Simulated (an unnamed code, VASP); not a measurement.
# Cross-check of AlAs between VASP and the unnamed code

One calculation is typed for both programs; each brings its own data sets. How far apart do they land? The cell is taken from a series of runs on this material, whose earlier steps may have relaxed, scaled, displaced or heated it; both programs get it as it stands.

Program: the unnamed code. Level of theory: plane waves, with VASP 6.6.1 beside it; PBE. Results are calculated unless marked as measured.

## 1. The starting structure

It takes space group I-4m2 (No. 119, tetragonal). Conventional cell: a = 4.091 Å, b = 4.091 Å, c = 5.556 Å, α = 90.00°, β = 90.00°, γ = 90.00°. Al has 4 As at 2.47 Å nearest. Nearest to As lie 4 Al at 2.47 Å. Farther neighbours are not listed.

Structure file:

```cif
data_structure
_symmetry_space_group_name_H-M 'I-4m2'
_symmetry_Int_Tables_number 119
_cell_length_a 4.0911
_cell_length_b 4.0911
_cell_length_c 5.5562
_cell_angle_alpha 90.000
_cell_angle_beta 90.000
_cell_angle_gamma 90.000
_cell_volume 93.00
loop_
_atom_site_label
_atom_site_type_symbol
_atom_site_symmetry_multiplicity
_atom_site_Wyckoff_symbol
_atom_site_fract_x
_atom_site_fract_y
_atom_site_fract_z
_atom_site_occupancy
Al1 Al 2 a 0.00000 0.00000 0.00000 1
As1 As 2 d 0.50000 0.00000 0.25000 1
```

## 2. VASP: zone-centre phonons, PBE

Second derivatives magnify differences that forces hide, and they need a tight electronic threshold.

Lines of VASP's logs that name or quote its potential files are left out.

The input, INCAR:

```
SYSTEM = AlAs
PREC = Accurate
ENCUT = 500
EDIFF = 1E-08
NELM = 120
ISMEAR = 0
SIGMA = 0.01
LREAL = .FALSE.
ALGO = Normal
GGA = PE
NBANDS = 10
LORBIT = 11
LWAVE = .FALSE.
LCHARG = .FALSE.
ISIF = 2
IBRION = 8
LEPSILON = .TRUE.
LASPH = .TRUE.
GGA_COMPAT = .FALSE.
EFERMI = MIDGAP
KPAR = 2
```

The input, POSCAR:

```
AlAs
1.0
    0.0000000000      2.8928655003      2.7780987027
    2.8928655003      0.0000000000      2.7780987027
    2.8928655003      2.8928655003      0.0000000000
Al As
1 1
Direct
    0.0000000000      0.0000000000      0.0000000000
    0.7500000000      0.7500000000      0.7500000000
```

The input, KPOINTS:

```
Automatic mesh
0
Gamma
12 12 12
0 0 0
```

PAW data sets: Al and As (PBE family, release 64).

The run is started by

```bash
mpirun -np 2 vasp_std
```

Numbers of over 12 decimals in the logs are rounded to 6 here.

The log of the run:

```text
[banner, memory and clock lines left out]
running    2 mpi-ranks, on    1 nodes
 distrk:  each k-point on    1 cores,    2 groups
 distr:  one band on    1 cores,    1 groups

 POSCAR found type information on POSCAR AlAs
 POSCAR found :  2 types and       2 ions
 LDA part: xc-table for (Slater+PW92), standard interpolation
 POSCAR, INCAR and KPOINTS ok, starting setup
 FFT: planning ... GRIDC
 FFT: planning ... GRID_SOFT
 FFT: planning ... GRID
 WAVECAR not read
 entering main loop
       N       E                     dE             d eps       ncg     rms          rms(c)
DAV:   1     0.134381579141E+02    0.13438E+02   -0.29327E+03  3284   0.577E+02
DAV:   2    -0.872036491496E+01   -0.22159E+02   -0.21176E+02  4308   0.868E+01
DAV:   3    -0.959083158067E+01   -0.87047E+00   -0.86947E+00  4086   0.183E+01
DAV:   4    -0.959684520986E+01   -0.60136E-02   -0.60130E-02  3838   0.177E+00
DAV:   5    -0.959695419809E+01   -0.10899E-03   -0.10899E-03  3904   0.230E-01    0.315E+00
DAV:   6    -0.941018289491E+01    0.18677E+00   -0.35628E-01  3484   0.230E+00    0.182E+00
DAV:   7    -0.937903678648E+01    0.31146E-01   -0.16692E-01  3812   0.172E+00    0.673E-01
DAV:   8    -0.937958059162E+01   -0.54381E-03   -0.11292E-02  3508   0.531E-01    0.109E-01
DAV:   9    -0.937970441221E+01   -0.12382E-03   -0.40666E-04  3842   0.125E-01    0.632E-02
DAV:  10    -0.937984210207E+01   -0.13769E-03   -0.20343E-04  3614   0.820E-02    0.869E-03
DAV:  11    -0.937984385327E+01   -0.17512E-05   -0.23670E-05  4036   0.206E-02    0.667E-03
DAV:  12    -0.937984376354E+01    0.89731E-07   -0.16097E-06  3620   0.718E-03    0.253E-03
DAV:  13    -0.937984390319E+01   -0.13965E-06   -0.55606E-07  3702   0.347E-03    0.145E-03
DAV:  14    -0.937984389207E+01    0.11116E-07   -0.30547E-08  3706   0.903E-04    0.488E-04
DAV:  15    -0.937984389933E+01   -0.72596E-08   -0.36591E-09  1814   0.298E-04
   1 F= -.93798439E+01 E0= -.93798439E+01  d E =0.000000E+00
 Linear response reoptimize wavefunctions to high precision
DAV:   1    -0.937984390232E+01   -0.29916E-08   -0.44594E-10  2364   0.131E-04
DAV:   2    -0.937984390232E+01    0.19895E-11   -0.47721E-11  1772   0.466E-05
 Linear response G [H, r] |phi>, progress :
  Direction:   1
       N       E                     dE             d eps       ncg     rms
RMM:   1    -0.417862854035E+02   -0.41786E+02    0.54514E+01  8393   0.442E+01
RMM:   2    -0.341217696829E+02    0.76645E+01   -0.34357E+00  5339   0.112E+01
RMM:   3    -0.341296215571E+02   -0.78519E-02   -0.70380E-02  5454   0.158E+00
RMM:   4    -0.341297940981E+02   -0.17254E-03   -0.26799E-03  5770   0.271E-01
RMM:   5    -0.341296994530E+02    0.94645E-04   -0.68865E-05  5720   0.557E-02
RMM:   6    -0.341297000333E+02   -0.58029E-06   -0.11903E-07  5940   0.131E-02
RMM:   7    -0.341296995199E+02    0.51339E-06    0.77520E-06  5936   0.328E-03
RMM:   8    -0.341296998167E+02   -0.29678E-06   -0.70967E-06  6171   0.973E-04
RMM:   9    -0.341296998398E+02   -0.23075E-07   -0.96516E-06  5767   0.390E-04
RMM:  10    -0.341296998184E+02    0.21317E-07   -0.39225E-05  4534   0.242E-04
RMM:  11    -0.341296999070E+02   -0.88598E-07   -0.12940E-06  3394   0.210E-04
RMM:  12    -0.341296998099E+02    0.97110E-07   -0.87319E-06  2797   0.207E-04
RMM:  13    -0.341296998972E+02   -0.87296E-07   -0.28267E-06  2267   0.207E-04
RMM:  14    -0.341296998082E+02    0.88979E-07   -0.78951E-06  2019   0.207E-04
 Linear response G [H, r] |phi>, progress :
  Direction:   2
       N       E                     dE             d eps       ncg     rms
RMM:   1    -0.361950070778E+02   -0.36195E+02    0.80293E+01  8242   0.425E+01
RMM:   2    -0.302864376518E+02    0.59086E+01   -0.29017E+00  5366   0.104E+01
RMM:   3    -0.302982525565E+02   -0.11815E-01   -0.61489E-02  5468   0.147E+00
RMM:   4    -0.302984389737E+02   -0.18642E-03   -0.25648E-03  5785   0.255E-01
RMM:   5    -0.302983439166E+02    0.95057E-04   -0.75033E-05  5767   0.527E-02
RMM:   6    -0.302983443963E+02   -0.47973E-06   -0.95684E-06  6011   0.124E-02
RMM:   7    -0.302983438697E+02    0.52657E-06    0.13662E-06  6007   0.313E-03
RMM:   8    -0.302983438673E+02    0.24602E-08    0.11365E-05  6208   0.936E-04
RMM:   9    -0.302983440918E+02   -0.22458E-06    0.26495E-05  5718   0.374E-04
RMM:  10    -0.302983442505E+02   -0.15870E-06    0.56496E-05  4519   0.236E-04
RMM:  11    -0.302983440959E+02    0.15465E-06   -0.31695E-06  3488   0.205E-04
RMM:  12    -0.302983441948E+02   -0.98894E-07    0.16598E-05  2806   0.202E-04
RMM:  13    -0.302983442464E+02   -0.51602E-07   -0.79675E-06  2229   0.202E-04
RMM:  14    -0.302983438126E+02    0.43383E-06   -0.20458E-05  2004   0.201E-04
 Linear response G [H, r] |phi>, progress :
  Direction:   3
       N       E                     dE             d eps       ncg     rms
RMM:   1    -0.382307573933E+02   -0.38231E+02    0.78034E+01  8143   0.436E+01
RMM:   2    -0.322045993392E+02    0.60262E+01   -0.30575E+00  5312   0.107E+01
[...]
RMM:   4    -0.114534129725E+01   -0.16987E-05   -0.59123E-06  5519   0.135E-02
RMM:   5    -0.114534136772E+01   -0.70471E-07   -0.28059E-07  5501   0.302E-03
RMM:   6    -0.114534137037E+01   -0.26464E-08   -0.35516E-09  5557   0.683E-04
 change of polarisation eV/A/(eV/A) component  3 :     1.027    -0.517     2.291
[...]
RMM:   1    -0.111688096307E+01   -0.11169E+01   -0.47418E+00 12754   0.320E+00
RMM:   2    -0.114522973250E+01   -0.28349E-01   -0.12402E-02  9143   0.571E-01    0.145E+00
RMM:   3    -0.111136957669E+01    0.33860E-01   -0.30822E-02  9139   0.815E-01    0.832E-01
RMM:   4    -0.117024468092E+01   -0.58875E-01   -0.35408E-02  9159   0.932E-01    0.167E-01
RMM:   5    -0.119444716374E+01   -0.24202E-01   -0.13791E-03  9182   0.233E-01    0.258E-02
RMM:   6    -0.119516794141E+01   -0.72078E-03   -0.46330E-05  9598   0.358E-02    0.154E-02
RMM:   7    -0.119643110939E+01   -0.12632E-02   -0.24284E-05  9130   0.290E-02    0.187E-03
RMM:   8    -0.119645644867E+01   -0.25339E-04   -0.86577E-07  9854   0.359E-03    0.557E-04
RMM:   9    -0.119645544890E+01    0.99978E-06   -0.10649E-07  9484   0.169E-03    0.126E-04
RMM:  10    -0.119645722796E+01   -0.17791E-05   -0.34380E-08  9881   0.347E-04    0.528E-05
RMM:  11    -0.119645583064E+01    0.13973E-05    0.30037E-07  8721   0.928E-05    0.137E-05
RMM:  12    -0.119645591355E+01   -0.82910E-07    0.13772E-07  5125   0.348E-05    0.500E-06
 change of polarisation eV/A/(eV/A) component  3 :     0.793     0.187     2.160
 dielectric tensor                  component  3 :     3.087     0.727     9.405
 Linear response DOF=           4
 Linear response progress:
  Degree of freedom:   1/  4
       N       E                     dE             d eps       ncg     rms          rms(c)
RMM:   1    -0.721187645208E-02   -0.72119E-02    0.10061E-03 23526   0.548E-01
RMM:   2    -0.598949678736E-02    0.12224E-02   -0.53319E-04 14768   0.141E-01    0.461E-02
RMM:   3    -0.592628905379E-02    0.63208E-04   -0.22743E-05 15669   0.314E-02    0.291E-02
RMM:   4    -0.587508521507E-02    0.51204E-04   -0.17384E-05 14953   0.303E-02    0.230E-03
RMM:   5    -0.586435429139E-02    0.10731E-04   -0.60614E-07 16168   0.411E-03    0.980E-04
RMM:   6    -0.585886609146E-02    0.54882E-05   -0.94078E-08 15778   0.167E-03    0.361E-04
RMM:   7    -0.585825195480E-02    0.61414E-06   -0.14414E-08 16131   0.529E-04    0.104E-04
RMM:   8    -0.585812029271E-02    0.13166E-06   -0.51330E-09 16402   0.149E-04    0.346E-05
RMM:   9    -0.585811190458E-02    0.83881E-08   -0.39137E-09 16374   0.535E-05    0.602E-06
 first order change of Fermi-energy   0.88601E-05
 force on displaced ion       1 direction 1 :  -9.014   0.000  -0.000
 Born effective charge ion    1 direction 1 :   2.202   0.000   0.000
 Linear response progress:
  Degree of freedom:   2/  4
       N       E                     dE             d eps       ncg     rms          rms(c)
RMM:   1    -0.686747621535E-02   -0.68675E-02    0.10502E-03 13328   0.531E-01
RMM:   2    -0.584648254838E-02    0.10210E-02   -0.48768E-04  8659   0.138E-01    0.452E-02
RMM:   3    -0.576943206031E-02    0.77050E-04   -0.17513E-05  9124   0.312E-02    0.287E-02
RMM:   4    -0.569459308990E-02    0.74839E-04   -0.16928E-05  8771   0.317E-02    0.201E-03
RMM:   5    -0.568501206009E-02    0.95810E-05   -0.36980E-07  9420   0.371E-03    0.103E-03
RMM:   6    -0.567924382216E-02    0.57682E-05   -0.86710E-08  9170   0.170E-03    0.349E-04
RMM:   7    -0.567873510900E-02    0.50871E-06   -0.64763E-09  9420   0.506E-04    0.110E-04
RMM:   8    -0.567869790069E-02    0.37208E-07   -0.12094E-09  9395   0.182E-04    0.167E-05
RMM:   9    -0.567867577526E-02    0.22125E-07   -0.13032E-11  9774   0.384E-05    0.734E-06
RMM:  10    -0.567867319374E-02    0.25815E-08    0.17428E-09  9774   0.127E-05    0.124E-06
 first order change of Fermi-energy   0.14589E-03
 force on displaced ion       1 direction 3 :   0.000   0.000  -8.810
 Born effective charge ion    1 direction 3 :   0.000   0.000   2.020
 Linear response progress:
  Degree of freedom:   3/  4
       N       E                     dE             d eps       ncg     rms          rms(c)
RMM:   1    -0.448404553960E-01   -0.44840E-01    0.87855E-02 22047   0.117E+00
RMM:   2    -0.448830712976E-01   -0.42616E-04   -0.86681E-04 15265   0.195E-01    0.853E-02
RMM:   3    -0.450922956220E-01   -0.20922E-03   -0.61240E-05 15696   0.415E-02    0.495E-02
RMM:   4    -0.455571823624E-01   -0.46489E-03   -0.54676E-05 15486   0.392E-02    0.632E-03
RMM:   5    -0.455542430656E-01    0.29393E-05   -0.17368E-06 16237   0.798E-03    0.225E-03
RMM:   6    -0.455472432280E-01    0.69998E-05   -0.14701E-08 16731   0.111E-03    0.133E-03
RMM:   7    -0.455435898273E-01    0.36534E-05   -0.16232E-08 15999   0.889E-04    0.981E-05
RMM:   8    -0.455436646049E-01   -0.74778E-07    0.19005E-09 16793   0.180E-04    0.562E-05
RMM:   9    -0.455438394502E-01   -0.17485E-06    0.29893E-09 16444   0.804E-05    0.920E-06
RMM:  10    -0.455438561262E-01   -0.16676E-07    0.37261E-09 17624   0.176E-05    0.562E-06
RMM:  11    -0.455438667886E-01   -0.10662E-07    0.51980E-09 16555   0.115E-05    0.117E-06
RMM:  12    -0.455438699162E-01   -0.31275E-08    0.34374E-09 14409   0.862E-06    0.546E-07
 first order change of Fermi-energy   0.37293E-04
 force on displaced ion       2 direction 1 :  -9.011   0.000  -0.000
 Born effective charge ion    2 direction 1 :  -2.208   0.000   0.000
 Linear response progress:
  Degree of freedom:   4/  4
       N       E                     dE             d eps       ncg     rms          rms(c)
RMM:   1    -0.446327736568E-01   -0.44633E-01    0.83982E-02 12776   0.116E+00
RMM:   2    -0.446956775679E-01   -0.62904E-04   -0.82027E-04  8913   0.190E-01    0.816E-02
RMM:   3    -0.448896717451E-01   -0.19399E-03   -0.51127E-05  9250   0.391E-02    0.476E-02
RMM:   4    -0.453272268684E-01   -0.43756E-03   -0.45538E-05  9069   0.370E-02    0.589E-03
RMM:   5    -0.453235843935E-01    0.36425E-05   -0.14077E-06  9452   0.715E-03    0.209E-03
RMM:   6    -0.453168968322E-01    0.66876E-05   -0.27000E-08  9734   0.103E-03    0.123E-03
RMM:   7    -0.453133384936E-01    0.35583E-05   -0.18938E-08  9283   0.896E-04    0.794E-05
RMM:   8    -0.453133848964E-01   -0.46403E-07   -0.11188E-09  9774   0.178E-04    0.611E-05
RMM:   9    -0.453135514365E-01   -0.16654E-06   -0.45165E-10  9612   0.741E-05    0.107E-05
RMM:  10    -0.453135922753E-01   -0.40839E-07   -0.35053E-10 10229   0.183E-05    0.484E-06
RMM:  11    -0.453136000505E-01   -0.77752E-08    0.10092E-09  9843   0.103E-05    0.668E-07
 first order change of Fermi-energy   0.49569E-03
 force on displaced ion       2 direction 3 :  -0.000  -0.000  -8.811
 Born effective charge ion    2 direction 3 :   0.000   0.000  -2.027
 Born effective charges drift removed
 Linear response finished
```

OUTCAR, selected parts (step 2):

```text
ion  position               nearest neighbor table
   1  0.000  0.000  0.000-   2 2.47   2 2.47   2 2.47   2 2.47
   2  0.750  0.750  0.750-   1 2.47   1 2.47   1 2.47   1 2.47

  LATTYP: Found a body centered tetragonal cell.
 ALAT       =     4.0911296246
 C/A-ratio  =     1.3581083747

 Subroutine GETGRP returns: Found  8 space group operations
 (whereof  8 operations were pure point group operations)

The static configuration has the point symmetry D_2d.

 Found    163 irreducible k-points:

   k-points           NKPTS =    163   k-points in BZ     NKDIM =    163   number of bands    NBANDS=     10

   dimension x,y,z NGX =    30 NGY =   30 NGZ =   30
   dimension x,y,z NGXF=    60 NGYF=   60 NGZF=   60

   ENCUT  =  500.0 eV  36.75 Ry    6.06 a.u.   7.31  7.31  7.46*2*pi/ulx,y,z

   NELECT =       8.0000    total number of electrons

 k-points in reciprocal lattice and weights: Automatic mesh
   0.00000000  0.00000000  0.00000000       0.001
   0.08333333 -0.00000000  0.00000000       0.005
   0.16666667 -0.00000000  0.00000000       0.005
   0.25000000 -0.00000000  0.00000000       0.005
   0.33333333 -0.00000000  0.00000000       0.005
   0.41666667 -0.00000000  0.00000000       0.005
   0.50000000 -0.00000000  0.00000000       0.002
   0.08333333  0.08333333  0.00000000       0.001
   0.16666667  0.08333333  0.00000000       0.005
[...]
-0.33333333  0.16666667  0.50000000       0.002
  -0.25000000  0.25000000  0.50000000       0.001

 average (electrostatic) potential at core
       1 -76.4332       2 -49.7907

  Total        0.0515790      0.0515790      0.6377743      0.0000000     -0.0000000      0.0000000
  in kB        1.7772550      1.7772550     21.9757381      0.0000000     -0.0000000      0.0000000
  external PRESSURE =       8.5100827 kB  Pullay stress =       0.0000000 kB

  energy-cutoff  :      500.00
  volume of cell :       46.50
      direct lattice vectors                 reciprocal lattice vectors
     0.000000000  2.892865500  2.778098703    -0.172839007  0.172839007  0.179979206
     2.892865500  0.000000000  2.778098703     0.172839007 -0.172839007  0.179979206
     2.892865500  2.892865500  0.000000000     0.172839007  0.172839007 -0.179979206

 POSITION                                       TOTAL-FORCE (eV/Angst)
 -----------------------------------------------------------------------------------
      0.00000      0.00000      0.00000        -0.000000     -0.000000      0.000000
      4.33930      4.33930      4.16715         0.000000      0.000000     -0.000000
 -----------------------------------------------------------------------------------
    total drift:                                0.000000      0.000000     -0.000000

 MACROSCOPIC STATIC DIELECTRIC TENSOR (including local field effects in DFT)
 ------------------------------------------------------
           9.616388     0.000000     0.000000
          -0.000000     9.616388     0.000000
           0.000000    -0.000000     9.405427
 ------------------------------------------------------

 PIEZOELECTRIC TENSOR (including local field effects)  for field in x, y, z        (C/m^2)
          XX          YY          ZZ          XY          YZ          ZX
  --------------------------------------------------------------------------------
  x     0.00000     0.00000     0.00000     0.00000     0.65882     0.00000
  y     0.00000     0.00000     0.00000     0.00000     0.00000     0.65882
  z     0.00000     0.00000     0.00000     0.68485     0.00000     0.00000

 BORN EFFECTIVE CHARGES (including local field effects) (in |e|, cummulative output)
 ---------------------------------------------------------------------------------
 ion    1
    1     2.20603     0.00000     0.00000
    2     0.00000     2.20603     0.00000
    3     0.00000     0.00000     2.02336
 ion    2
    1    -2.20603     0.00000     0.00000
    2     0.00000    -2.20603    -0.00000
    3     0.00000     0.00000    -2.02336

 Eigenvectors and eigenvalues of the dynamical matrix
 ----------------------------------------------------

   1 f  =   10.537932 THz    66.211780 2PiTHz  351.507576 cm-1    43.581365 meV
             X         Y         Z           dx          dy          dz
      0.000000  0.000000  0.000000    -0.835075   -0.194817    0.000000
      4.339298  4.339298  4.167148     0.501033    0.116887    0.000000

   2 f  =   10.537932 THz    66.211780 2PiTHz  351.507576 cm-1    43.581365 meV
             X         Y         Z           dx          dy          dz
      0.000000  0.000000  0.000000     0.194817   -0.835075    0.000000
      4.339298  4.339298  4.167148    -0.116887    0.501033    0.000000

   3 f  =   10.418320 THz    65.460234 2PiTHz  347.517741 cm-1    43.086689 meV
             X         Y         Z           dx          dy          dz
      0.000000  0.000000  0.000000     0.000000    0.000000    0.857438
      4.339298  4.339298  4.167148     0.000000    0.000000   -0.514587

   4 f/i=    0.000332 THz     0.002086 2PiTHz    0.011072 cm-1     0.001373 meV
             X         Y         Z           dx          dy          dz
      0.000000  0.000000  0.000000     0.000000    0.000000   -0.514587
      4.339298  4.339298  4.167148     0.000000    0.000000   -0.857438

   5 f/i=    0.000894 THz     0.005620 2PiTHz    0.029833 cm-1     0.003699 meV
             X         Y         Z           dx          dy          dz
      0.000000  0.000000  0.000000    -0.180647    0.481729    0.000000
      4.339298  4.339298  4.167148    -0.301086    0.802901    0.000000

   6 f/i=    0.000894 THz     0.005620 2PiTHz    0.029833 cm-1     0.003699 meV
             X         Y         Z           dx          dy          dz
      0.000000  0.000000  0.000000     0.481729    0.180647    0.000000
      4.339298  4.339298  4.167148     0.802901    0.301086    0.000000

 MACROSCOPIC STATIC DIELECTRIC TENSOR IONIC CONTRIBUTION
 ------------------------------------------------------
           2.101381     0.000000     0.000000
           0.000000     2.101381     0.000000
           0.000000     0.000000     1.808380
 ------------------------------------------------------

 ELASTIC MODULI CONTR FROM IONIC RELAXATION (kBar)
 Direction    XX          YY          ZZ          XY          YZ          ZX
 --------------------------------------------------------------------------------
 XX           0.0000      0.0000      0.0000      0.0000      0.0000      0.0000
 YY           0.0000      0.0000      0.0000      0.0000      0.0000      0.0000
 ZZ           0.0000      0.0000      0.0000      0.0000      0.0000      0.0000
 XY           0.0000      0.0000      0.0000   -217.3405      0.0000      0.0000
 YZ           0.0000      0.0000      0.0000      0.0000   -205.0285      0.0000
 ZX           0.0000      0.0000      0.0000      0.0000      0.0000   -192.5334
 --------------------------------------------------------------------------------

 PIEZOELECTRIC TENSOR IONIC CONTR  for field in x, y, z        (C/m^2)
          XX          YY          ZZ          XY          YZ          ZX
  --------------------------------------------------------------------------------
  x     0.00000     0.00000     0.00000     0.00000    -0.61763     0.00000
  y     0.00000     0.00000     0.00000    -0.00000     0.00000    -0.59852
  z     0.00000     0.00000     0.00000    -0.58991     0.00000     0.00000
```

The dielectric response converges more slowly with the mesh than energies do, so tensor and charges may still move on a finer one.

(Part 1 of 2 ends here.)

[Lines on the potential files, build, host, timing and source positions are cut from VASP's logs without a mark.]

[Logs are printed without paths, hosts, clocks, repeated set-up lines and the standing remarks that a program may print on its own settings, such as how far it seeks lower states.]

[Hosts, paths, dates, database ids (printed as entryN), source tags and the programs' standing remarks are cut or masked in the printed files.]

[VASP runs that did not converge can be left out without a line of their own.]
